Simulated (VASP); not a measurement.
# Settings for BAs: G0W0 on PBE

BAs, F-43m (no. 216), 2 atoms in the cell. PBE, GW; PAW potentials As_GW, B_GW (PBE set). VASP 6.6.1.

Wanted: quasiparticle gap at the zone centre within 0.05 eV; correction of the gap between the band edges on the mesh within 0.05 eV.

GW scheme: G0W0; Iterations: 1.

Correction of the gap between the band edges on the mesh: the quasiparticle gap less the starting one, each between the band edges on the mesh, wherever they lie.

POSCAR:
```
BAs
1.0
    0.0000000000      2.3885000000      2.3885000000
    2.3885000000      0.0000000000      2.3885000000
    2.3885000000      2.3885000000      0.0000000000
As B
1 1
Direct
    0.7500000000      0.7500000000      0.7500000000
    0.0000000000      0.0000000000      0.0000000000
```

The series start from Grid for exchange (PRECFOCK): Normal; Response cutoff (eV): 100; Band count (at most all that the basis holds): filled + 1.5 x plane waves under ENCUTGW; Orbital cutoff (eV): 400; k mesh: 3 3 3; Frequency points: 96; Groups of k points: 1. Each series keeps the choices made before it, and each single choice may use up half of a tolerance. Times cover all steps of a run.

## Grid for exchange (PRECFOCK)

| Grid for exchange (PRECFOCK) | Quasiparticle gap at the zone centre (eV) | Correction of the gap between the band edges on the mesh (eV) | Time (s) |
|---|---|---|---|
| Normal | 3.955 | 0.474 | 5.5 |
| Fast | 3.955 | 0.473 | 4.5 |
| Low | 3.955 | 0.473 | 4.5 |

Chosen: Normal; no other choice that stays within half of the tolerance saves 30 % of the time.

## Response cutoff (eV)

| Response cutoff (eV) | Quasiparticle gap at the zone centre (eV) | Correction of the gap between the band edges on the mesh (eV) | Time (s) |
|---|---|---|---|
| 50 | 3.808 | 0.236 | 4.6 |
| 100 | 3.955 | 0.474 | 5.5 |
| 150 | 4.025 | 0.567 | 7.3 |
| 200 | 4.050 | 0.600 | 10 |
| 300 (reference) | 4.074 | 0.631 | 21 |

Chosen: 300; the next looser run is off by more than half of the tolerance, so convergence isn't shown beyond this value.

## Band count (at most all that the basis holds)

| Band count (at most all that the basis holds) | Quasiparticle gap at the zone centre (eV) | Correction of the gap between the band edges on the mesh (eV) | Time (s) |
|---|---|---|---|
| filled + 0.15 x plane waves under ENCUTGW | 4.019 | 0.530 | 10 |
| filled + 0.4 x plane waves under ENCUTGW | 4.059 | 0.604 | 12 |
| filled + 0.8 x plane waves under ENCUTGW | 4.068 | 0.623 | 15 |
| filled + 1.5 x plane waves under ENCUTGW | 4.074 | 0.631 | 21 |
| filled + 2.0 x plane waves under ENCUTGW (reference) | 4.074 | 0.631 | 20 |

Chosen: filled + 0.8 x plane waves under ENCUTGW, the loosest value from which every tighter one stays within half of the tolerance.

## Orbital cutoff (eV)

| Orbital cutoff (eV) | Quasiparticle gap at the zone centre (eV) | Correction of the gap between the band edges on the mesh (eV) | Time (s) |
|---|---|---|---|
| 350 | 4.066 | 0.622 | 12 |
| 400 | 4.068 | 0.623 | 15 |
| 550 (reference) | 4.068 | 0.623 | 16 |

Chosen: 350.

## k mesh

| k mesh | Quasiparticle gap at the zone centre (eV) | Correction of the gap between the band edges on the mesh (eV) | Time (s) |
|---|---|---|---|
| 2 2 2 | 3.982 | 0.444 | 7.6 |
| 3 3 3 | 4.066 | 0.622 | 12 |
| 4 4 4 | 4.106 | 0.544 | 29 |
| 6 6 6 (reference) | 4.134 | 0.667 | 139 |

Chosen: 6 6 6; the next looser run is off by more than half of the tolerance, so convergence isn't shown beyond this value.

## Frequency points

| Frequency points | Quasiparticle gap at the zone centre (eV) | Correction of the gap between the band edges on the mesh (eV) | Time (s) |
|---|---|---|---|
| 8 | 4.074 | 0.682 | 307 |
| 16 | 4.170 | 0.723 | 511 |
| 32 | 4.179 | 0.706 | 116 |
| 64 | 4.148 | 0.680 | 122 |
| 96 | 4.134 | 0.667 | 139 |
| 144 (reference) | 4.130 | 0.662 | 155 |

Chosen: 64.

## Groups of k points

| Groups of k points | Quasiparticle gap at the zone centre (eV) | Correction of the gap between the band edges on the mesh (eV) | Time (s) |
|---|---|---|---|
| 1 | 4.148 | 0.680 | 122 |
| 4 | 4.148 | 0.680 | 118 |

Chosen: 1.

A joint check of all choices isn't shown.

## The input

INCAR.step1:
```
SYSTEM = BAs
PREC = Accurate
ENCUT = 350
ISMEAR = 0
SIGMA = 0.05
LASPH = .TRUE.
LREAL = .FALSE.
GGA = PE
ALGO = Normal
EDIFF = 1E-8
NELM = 150
LWAVE = .TRUE.
LCHARG = .FALSE.
```

INCAR.step2, as INCAR.step1 but for:
```
- ALGO = Normal
- NELM = 150
+ ALGO = Exact
+ NELM = 1
+ ISTART = 1
+ NBANDS = 260
+ LOPTICS = .TRUE.
```

INCAR.step3:
```
SYSTEM = BAs
PREC = Accurate
ENCUT = 350
ISMEAR = 0
SIGMA = 0.05
LASPH = .TRUE.
LREAL = .FALSE.
GGA = PE
ALGO = EVGW0
NBANDS = 260
NBANDSGW = 8
ENCUTGW = 300
NOMEGA = 64
PRECFOCK = Normal
ISTART = 1
LWAVE = .FALSE.
LCHARG = .FALSE.
NELMGW = 1
OMEGAMAX = 30
```

KPOINTS:
```
Automatic mesh
0
Gamma
  6 6 6
  0 0 0
```

Commands (each step's output is kept before the next begins):
```
cat potpaw_PBE.64/As_GW/POTCAR potpaw_PBE.64/B_GW/POTCAR > POTCAR
cp INCAR.step1 INCAR
mpirun -np 4 vasp_std > vasp.out
cp INCAR.step2 INCAR
mpirun -np 4 vasp_std > vasp.out
cp INCAR.step3 INCAR
mpirun -np 4 vasp_std > vasp.out
```

The chosen input took VASP 6.6.1 122 s on 4 cores (Intel Xeon 6975P-C (Granite Rapids)), a shared host.

## An input that fails: NCORE = 2 in the GW step

VASP's message: VASP internal routines have requested a change of the k-point set. Unfortunately, this is only possible if NPAR=number of nodes. Please remove the tag NPAR from the INCAR file and restart the ….

Changes against the starting input:
```
(step 3)
+ NCORE = 2
```
